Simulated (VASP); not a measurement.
# KVF3 (Pm-3m) in VASP: notebook

KVF3 is run at these levels: PBEsol; tasks: single point, relaxation of volume and atoms at fixed shape.

Everything below comes from runs of VASP 6.6.1. Logs are shortened: lines on timing, memory, paths and dates and some standing lists are left out, and cuts for length are marked.

**1. The cell of the first run**

Symmetry: Pm-3m, No. 221, cubic system. The conventional cell has a = 4.106 Å, b = 4.106 Å, c = 4.106 Å, α = 90.00°, β = 90.00°, γ = 90.00°. K (site symmetry m-3m) has 12 F at 2.90 Å and 8 V at 3.56 Å within 3.8 Å. Within 2.7 Å of V (site symmetry m-3m) lie 6 F at 2.05 Å. F (site symmetry 4/mmm) has 2 V at 2.05 Å within 2.7 Å.

**2. Single point, PBEsol, collinear spin, ferromagnetic start**

INCAR

```
PREC = Accurate ; ENCUT = 520
EDIFF = 1E-7 ; ISMEAR = -1
SIGMA = 0.02 ; LREAL = False
LASPH = True ; NELM = 150
ALGO = Normal ; ISIF = 2
LWAVE = False ; LCHARG = False
ISPIN = 2 ; MAGMOM = 0 1.5 0 0 0
LORBIT = 11 ; LMAXMIX = 4
GGA = PS ; NBANDS = 34
```

KPOINTS

```
Automatic mesh
0
Gamma
  6 6 6
```

POSCAR

```
KVF3
1.0
    4.1057485390      0.0000000000      0.0000000000
    0.0000000000      4.1057485390      0.0000000000
    0.0000000000      0.0000000000      4.1057485390
K V F
1 1 3
Direct
    0.0000000000      0.0000000000      0.0000000000
    0.5000000000      0.5000000000      0.5000000000
    0.5000000000      0.5000000000      0.0000000000
    0.0000000000      0.5000000000      0.5000000000
    0.5000000000      0.0000000000      0.5000000000
```

Potentials or basis: VASP PAW PBE potentials, release 64 (K_sv, V_sv, F).

The run is started by

```bash
$ cat potpaw_PBE.64/K_sv/POTCAR potpaw_PBE.64/V_sv/POTCAR potpaw_PBE.64/F/POTCAR > POTCAR
$ mpirun -np 1 vasp_std > vasp.out
```

OUTCAR:

```text
PREC = Accurate
   ENCUT = 520
   EDIFF = 1E-7
   ISMEAR = -1
   LREAL = False
   LASPH = True
   NELM = 150
   ISIF = 2
   ISPIN = 2
   LORBIT = 11
   GGA = PS

 ion  position               nearest neighbor table
   1  0.000  0.000  0.000-
   2  0.500  0.500  0.500-   3 2.05   4 2.05   5 2.05   3 2.05   5 2.05   4 2.05
   3  0.500  0.500  0.000-   2 2.05   2 2.05
   4  0.000  0.500  0.500-   2 2.05   2 2.05
   5  0.500  0.000  0.500-   2 2.05   2 2.05

  LATTYP: Found a simple cubic cell.
 ALAT       =     4.1057485390

  Lattice vectors:

 A1 = (   4.1057485390,   0.0000000000,   0.0000000000)
 A2 = (   0.0000000000,   4.1057485390,   0.0000000000)
 A3 = (   0.0000000000,   0.0000000000,   4.1057485390)

Analysis of symmetry for initial positions (statically):
=====================================================================
 Subroutine PRICEL returns:
 Original cell was already a primitive cell.

 Routine SETGRP: Setting up the symmetry group for a
 simple cubic supercell.

 Subroutine GETGRP returns: Found 48 space group operations
 (whereof 48 operations were pure point group operations)
 out of a pool of 48 trial point group operations.

The static configuration has the point symmetry O_h .

Analysis of symmetry for dynamics (positions and initial velocities):
=====================================================================
 Subroutine PRICEL returns:
 Original cell was already a primitive cell.

 Routine SETGRP: Setting up the symmetry group for a
 simple cubic supercell.

 Subroutine GETGRP returns: Found 48 space group operations
 (whereof 48 operations were pure point group operations)
 out of a pool of 48 trial point group operations.

The dynamic configuration has the point symmetry O_h .

Analysis of structural, dynamic, and magnetic symmetry:
=====================================================================
 Subroutine PRICEL returns:
 Original cell was already a primitive cell.

 Routine SETGRP: Setting up the symmetry group for a
 simple cubic supercell.

 Subroutine GETGRP returns: Found 48 space group operations
 (whereof 48 operations were pure point group operations)
 out of a pool of 48 trial point group operations.

The overall configuration has the point symmetry O_h .

 Subroutine INISYM returns: Found 48 space group operations
 (whereof 48 operations are pure point group operations),
 and found     1 'primitive' translations

----------------------------------------------------------------------------------------

                                     Primitive cell

  volume of cell :      69.2113

  direct lattice vectors                    reciprocal lattice vectors
     4.105748539  0.000000000  0.000000000     0.243560946  0.000000000  0.000000000
     0.000000000  4.105748539  0.000000000     0.000000000  0.243560946  0.000000000
     0.000000000  0.000000000  4.105748539     0.000000000  0.000000000  0.243560946

  length of vectors
     4.105748539  4.105748539  4.105748539     0.243560946  0.243560946  0.243560946

  position of ions in fractional coordinates (direct lattice)
     0.000000000  0.000000000  0.000000000
     0.500000000  0.500000000  0.500000000
     0.500000000  0.500000000  0.000000000
     0.000000000  0.500000000  0.500000000
     0.500000000  0.000000000  0.500000000

  ion indices of the primitive-cell ions
   primitive index   ion index
                 1           1
                 2           2
                 3           3
                 4           4
                 5           5

----------------------------------------------------------------------------------------

 KPOINTS: Automatic mesh

Automatic generation of k-mesh.
 Grid dimensions read from file:
 generate k-points for:    6    6    6

 Generating k-lattice:

  Cartesian coordinates                     Fractional coordinates (reciprocal lattice)
     0.040593491  0.000000000  0.000000000     0.166666667  0.000000000  0.000000000
     0.000000000  0.040593491  0.000000000     0.000000000  0.166666667  0.000000000
     0.000000000  0.000000000  0.040593491     0.000000000  0.000000000  0.166666667

  Length of vectors
     0.040593491  0.040593491  0.040593491

  Shift w.r.t. Gamma in fractional coordinates (k-lattice)
     0.000000000  0.000000000  0.000000000

 Subroutine IBZKPT returns following result:
 ===========================================

 Found     20 irreducible k-points:

 Following reciprocal coordinates:
            Coordinates               Weight
  0.000000  0.000000  0.000000      1.000000
  0.166667  0.000000  0.000000      6.000000
  0.333333  0.000000  0.000000      6.000000
  0.500000  0.000000  0.000000      3.000000
  0.166667  0.166667  0.000000     12.000000
  0.333333  0.166667  0.000000     24.000000
[... 12 lines left out ...]
  0.500000  0.500000  0.333333      6.000000
  0.500000  0.500000  0.500000      1.000000
   k-points           NKPTS =     20   k-points in BZ     NKDIM =     20   number of bands    NBANDS=     34
   number of dos      NEDOS =    301   number of ions     NIONS =      5
   total plane-waves  NPLWV =  32768
   dimension x,y,z NGX =    32 NGY =   32 NGZ =   32
   dimension x,y,z NGXF=    64 NGYF=   64 NGZF=   64
   ions per type =               1   1   3
   NGX,Y,Z   is equivalent  to a cutoff of  12.96, 12.96, 12.96 a.u.
   NGXF,Y,Z  is equivalent  to a cutoff of  25.91, 25.91, 25.91 a.u.
 SYSTEM =  unknown system
   PREC   = accura    normal or accurate (medium, high low for compatibility)
   ISTART =      0    job   : 0-new  1-cont  2-samecut
   ICHARG =      2    charge: 1-file 2-atom 10-const
   ISPIN  =      2    spin polarized calculation?
   LNONCOLLINEAR =      F non collinear calculations
   LSORBIT =      F    spin-orbit coupling
   LASPH  =      T    aspherical Exc in radial PAW
   ENCUT  =  520.0 eV  38.22 Ry    6.18 a.u.   7.63  7.63  7.63*2*pi/ulx,y,z
   NELM   =    150;   NELMIN=  2; NELMDL= -5     # of ELM steps
   EDIFF  = 0.1E-06   stopping-criterion for ELM
   LREAL  =      F    real-space projection
   EDIFFG = 0.1E-05   stopping-criterion for IOM
   NSW    =      0    number of steps for IOM
   IBRION =     -1    ionic relax: 0-MD 1-quasi-New 2-CG
   NFREE  =      0    steps in history (QN), initial steepest desc. (CG)
   ISIF   =      2    stress and relaxation
   ISYM   =      2    0-nonsym 1-usesym 2-fastsym
   POTIM  = 0.5000    time-step for ionic-motion
   TEBEG  =    0.0;   TEEND  =   0.0 temperature during run
   PSTRESS=    0.0 pullay stress
   NELECT =      43.0000    total number of electrons
   NUPDOWN=      -1.0000    fix difference up-down
   EMIN   =  10.00;   EMAX   =-10.00  energy-range for DOS
   EFERMI =   0.00;   METHOD = LEGACY
   ISMEAR =    -1;   SIGMA  =   0.02  broadening in eV -4-tet -1-fermi 0-gaus
   EFERMI_NEDOS =   21; number of points for ismear=-14 and -15
   IALGO  =     38    algorithm
   IMIX   =      4    mixing-type and parameters
     AMIX     =   0.40;   BMIX     =  1.00
     AMIX_MAG =   1.60;   BMIX_MAG =  1.00
  volume/ion in A,a.u.               =      13.84        93.41
  Fermi-wavevector in a.u.,A,eV,Ry     =   1.396921  2.639799 26.550264  1.951389
  Thomas-Fermi vector in A             =   2.520228
   LORBIT       =     11    0 simple, 1 ext, 2 COOP (PROOUT), +10 PAW based schemes
   GGA     = PS    functional components
   LHFCALC =     F    Hartree Fock is set to
   AEXX    =    0.0000 exact exchange contribution
   IVDW    =     0    specifies the selected vdW correction
   LEPSILON=     F    determine dielectric tensor
   LRPA    =     F    only Hartree local field effects (RPA)
 spin polarized calculation
  energy-cutoff  :      520.00
  volume of cell :       69.21
 maximum number of plane-waves:      1888
 NGX is ok and might be reduce to    32
   NGX = 15   NGY = 15   NGZ = 15

 number of electron      43.0000036 magnetization       3.0000112

 Free energy of the ion-electron system (eV)
  ---------------------------------------------------
  ext. energy  EPLUGINS =         0.00000000
  ---------------------------------------------------
  free energy    TOTEN  =       -29.59443401 eV

  energy without entropy =      -29.59443400  energy(sigma->0) =      -29.59443400

 E-fermi :   5.2384     XC(G=0): -10.0410

 val. band max:        4.9441044823   @ k =   0.5000   0.5000   0.5000
 cond. band min:       5.5220097553   @ k =   0.0000   0.0000   0.0000
 fundamental gap:      0.5779052730
 Fermi energy:         5.2384321015

 spin component 1

 k-point     1 :       0.0000    0.0000    0.0000
  band No.  band energies     occupation
      1     -60.1940      1.00000
      2     -34.2497      1.00000
      3     -34.2495      1.00000
      4     -34.2495      1.00000
      5     -26.8468      1.00000
      6     -21.1737      1.00000
[... 25 lines left out ...]
     32      13.8364      0.00000
     33      14.7166      0.00000

 k-point     2 :       0.1667    0.0000    0.0000
  band No.  band energies     occupation
      1     -60.1939      1.00000
      2     -34.2587      1.00000
      3     -34.2494      1.00000
      4     -34.2493      1.00000
      5     -26.8421      1.00000
      6     -21.1429      1.00000
[... 25 lines left out ...]
     32      13.1895      0.00000
     33      14.9746      0.00000
[... 610 lines left out ...]
     32      12.9371      0.00000
     33      12.9371      0.00000

 k-point    20 :       0.5000    0.5000    0.5000
  band No.  band energies     occupation
      1     -60.1927      1.00000
      2     -34.2838      1.00000
      3     -34.2837      1.00000
      4     -34.2836      1.00000
      5     -26.8058      1.00000
      6     -20.6820      1.00000
[... 25 lines left out ...]
     32      13.2883      0.00000
     33      13.2883      0.00000
 Fermi energy:         5.2384321015

 spin component 2

 k-point     1 :       0.0000    0.0000    0.0000
  band No.  band energies     occupation
      1     -57.6072      1.00000
      2     -31.6963      1.00000
      3     -31.6963      1.00000
      4     -31.6963      1.00000
      5     -26.8428      1.00000
      6     -21.0914      1.00000
[... 25 lines left out ...]
     32      15.0602      0.00000
     33      15.2355      0.00000

 k-point     2 :       0.1667    0.0000    0.0000
  band No.  band energies     occupation
      1     -57.6070      1.00000
      2     -31.7104      1.00000
      3     -31.6961      1.00000
      4     -31.6961      1.00000
      5     -26.8381      1.00000
      6     -21.0602      1.00000
[... 25 lines left out ...]
     32      13.9854      0.00000
     33      15.4987      0.00000
[... 610 lines left out ...]
     32      13.1397      0.00000
     33      13.1397      0.00000

 k-point    20 :       0.5000    0.5000    0.5000
  band No.  band energies     occupation
      1     -57.6054      1.00000
      2     -31.7497      1.00000
      3     -31.7497      1.00000
      4     -31.7496      1.00000
      5     -26.8023      1.00000
      6     -20.5887      1.00000
[... 25 lines left out ...]
     32      13.4899      0.00000
     33      13.4899      0.00000
 [bands above 33 left out]

------------------------ aborting loop because EDIFF is reached ----------------------------------------

  FORCE on cell =-STRESS in cart. coord.  units (eV):
  Direction    XX          YY          ZZ          XY          YZ          ZX
  --------------------------------------------------------------------------------------
  -------------------------------------------------------------------------------------
  Total        0.0743952      0.0743952      0.0743952     -0.0000000      0.0000000     -0.0000000
  in kB        1.7221804      1.7221804      1.7221804     -0.0000000      0.0000000     -0.0000000
  external PRESSURE =       1.7221804 kB  Pullay stress =       0.0000000 kB

 VOLUME and BASIS-vectors are now :
 -----------------------------------------------------------------------------
  energy-cutoff  :      520.00
  volume of cell :       69.21
      direct lattice vectors                 reciprocal lattice vectors
     4.105748539  0.000000000  0.000000000     0.243560946  0.000000000  0.000000000
     0.000000000  4.105748539  0.000000000     0.000000000  0.243560946  0.000000000
     0.000000000  0.000000000  4.105748539     0.000000000  0.000000000  0.243560946

 POSITION                                       TOTAL-FORCE (eV/Angst)
 -----------------------------------------------------------------------------------
      0.00000      0.00000      0.00000         0.000000      0.000000      0.000000
      2.05287      2.05287      2.05287         0.000000      0.000000      0.000000
      2.05287      2.05287      0.00000         0.000000      0.000000      0.000000
      0.00000      2.05287      2.05287         0.000000      0.000000      0.000000
      2.05287      0.00000      2.05287         0.000000      0.000000      0.000000
 -----------------------------------------------------------------------------------
    total drift:                                0.000000     -0.000000     -0.000000

  FREE ENERGIE OF THE ION-ELECTRON SYSTEM (eV)
  ---------------------------------------------------
  free  energy   TOTEN  =       -29.5944340105 eV

  energy  without entropy=      -29.5944339963  energy(sigma->0) =      -29.59443400

 total charge

# of ion       s       p       d       tot
------------------------------------------
    1        1.952   5.570   0.025   7.547
    2        2.140   6.129   3.165  11.434
    3        1.727   4.369   0.000   6.096
    4        1.727   4.369   0.000   6.096
    5        1.727   4.369   0.000   6.096
--------------------------------------------------
tot          9.273  24.808   3.190  37.271

 magnetization (x)

# of ion       s       p       d       tot
------------------------------------------
    1       -0.000   0.001   0.003   0.004
    2        0.012   0.012   2.626   2.651
    3       -0.001   0.023   0.000   0.022
    4       -0.001   0.023   0.000   0.022
    5       -0.001   0.023   0.000   0.022
--------------------------------------------------
tot          0.009   0.082   2.629   2.720
```

It took 37 s on 1 thread of AMD EPYC 9R45 (Zen 5), shared host; peak memory 0.21 GiB.

What came out:

```
Free energy                                           : -29.5944 eV
Pressure                                              : 0.2 GPa
Band gap on the k mesh                                : 0.58 eV (least direct gap 0.98 eV)
Net moment                                            : 3.00 μB per cell
Site moments                                          : K +0.00; V +2.65; F +0.02 μB
Valence electrons inside the program's atomic spheres : K 7.55; V 11.43; F 6.10
```

Caveat: semilocal functionals underestimate gaps, and a narrow one can read as zero; the PAW data sets were made with another functional, which shifts forces and pressure a little.

**3. Relaxation of volume and atoms at fixed shape, PBEsol, collinear spin, ferromagnetic start**

This run uses another cell than the first one, of 14.10 Å³/atom.

INCAR

```
PREC = Accurate ; ENCUT = 600
EDIFF = 1E-6 ; ISMEAR = -1
SIGMA = 0.02 ; LREAL = F
LASPH = T ; NELM = 150
ALGO = Normal ; ISIF = 8
LWAVE = F ; LCHARG = F
ISPIN = 2 ; MAGMOM = 0 1.5 0 0 0
LORBIT = 11 ; LMAXMIX = 4
GGA = PS ; IBRION = 2
NSW = 80 ; EDIFFG = -0.02
```

KPOINTS is that of step 2.

Edit POSCAR of step 2 so:

```diff
@@ -2,5 +2,5 @@
 1.0
-    4.1057485390      0.0000000000      0.0000000000
-    0.0000000000      4.1057485390      0.0000000000
-    0.0000000000      0.0000000000      4.1057485390
+    4.1310000000      0.0000000000      0.0000000000
+    0.0000000000      4.1310000000      0.0000000000
+    0.0000000000      0.0000000000      4.1310000000
 K V F
```

Potentials or basis: VASP PAW PBE potentials, release 64 (K_sv, V_sv, F).

The run is started by

```bash
$ cat potpaw_PBE.64/K_sv/POTCAR potpaw_PBE.64/V_sv/POTCAR potpaw_PBE.64/F/POTCAR > POTCAR
$ mpirun -np 1 vasp_std > vasp.out
```

Wall time 75 s (1 thread of AMD EPYC 9R45 (Zen 5), shared host); peak memory 0.26 GiB.

The run converged. Its results:

```
Free energy                                           : -29.6040 eV
Relaxed volume                                        : 13.87 Å³/atom
Relaxed cell                                          : a = 4.108 Å, b = 4.108 Å, c = 4.108 Å, α = 90.00°, β = 90.00°, γ = 90.00°
Space group after relaxing (to 0.1 Å)                 : Pm-3m (No. 221)
Energy gained by relaxing                             : 1.0 meV/atom
Ionic steps                                           : 2
Pressure after relaxing                               : -0.1 GPa
Band gap on the k mesh                                : 0.58 eV (least direct gap 0.98 eV)
Net moment                                            : 3.00 μB per cell
Site moments                                          : K +0.00; V +2.65; F +0.02 μB
Valence electrons inside the program's atomic spheres : K 7.55; V 11.43; F 6.09
```

The path:
```tsv
step	energy change (eV)	largest force (eV/Å)	pressure (GPa)	volume (Å³)
1	0.0000	0.0000	-1.29	70.50
2	-0.0050	0.0000	-0.07	69.34
```

Final structure:
```xyz
5
Lattice="4.1084 0.0000 0.0000 0.0000 4.1084 0.0000 0.0000 0.0000 4.1084" Properties=species:S:1:pos:R:3 pbc="T T T"
K     0.0000    0.0000    0.0000
V     2.0542    2.0542    2.0542
F     2.0542    2.0542    0.0000
F     0.0000    2.0542    2.0542
F     2.0542    0.0000    2.0542
```

Levels at points of the mesh, in eV from the valence-band top:
Spin up:
```
           k point  band 21  band 22  band 23  band 24  band 25  band 26
(0.00, 0.00, 0.00)    -1.25    -1.25    -1.25     0.58     0.58     0.58
(0.50, 0.00, 0.00)    -1.19    -0.51    -0.51     0.62     1.43     3.25
(0.50, 0.50, 0.00)    -0.50    -0.50    -0.02     0.96     2.79     4.52
(0.50, 0.50, 0.50)     0.00     0.00     0.00     2.80     2.80     3.97
```
Spin down:
```tsv
k point	band 17	band 18	band 19	band 20	band 21	band 22	band 23	band 24
(0.00, 0.00, 0.00)	-6.83	-6.64	-6.64	-6.64	0.95	1.48	1.48	1.48
(0.50, 0.00, 0.00)	-7.16	-7.03	-6.78	-6.78	1.64	2.14	2.27	2.27
(0.50, 0.50, 0.00)	-7.30	-7.06	-7.06	-6.28	2.23	2.23	2.41	2.74
(0.50, 0.50, 0.50)	-7.98	-6.27	-6.27	-6.27	2.83	2.83	2.83	4.15
```

Caveat: semilocal functionals underestimate gaps, and a narrow one can read as zero; the PAW data sets were made with another functional, which shifts forces and pressure a little.
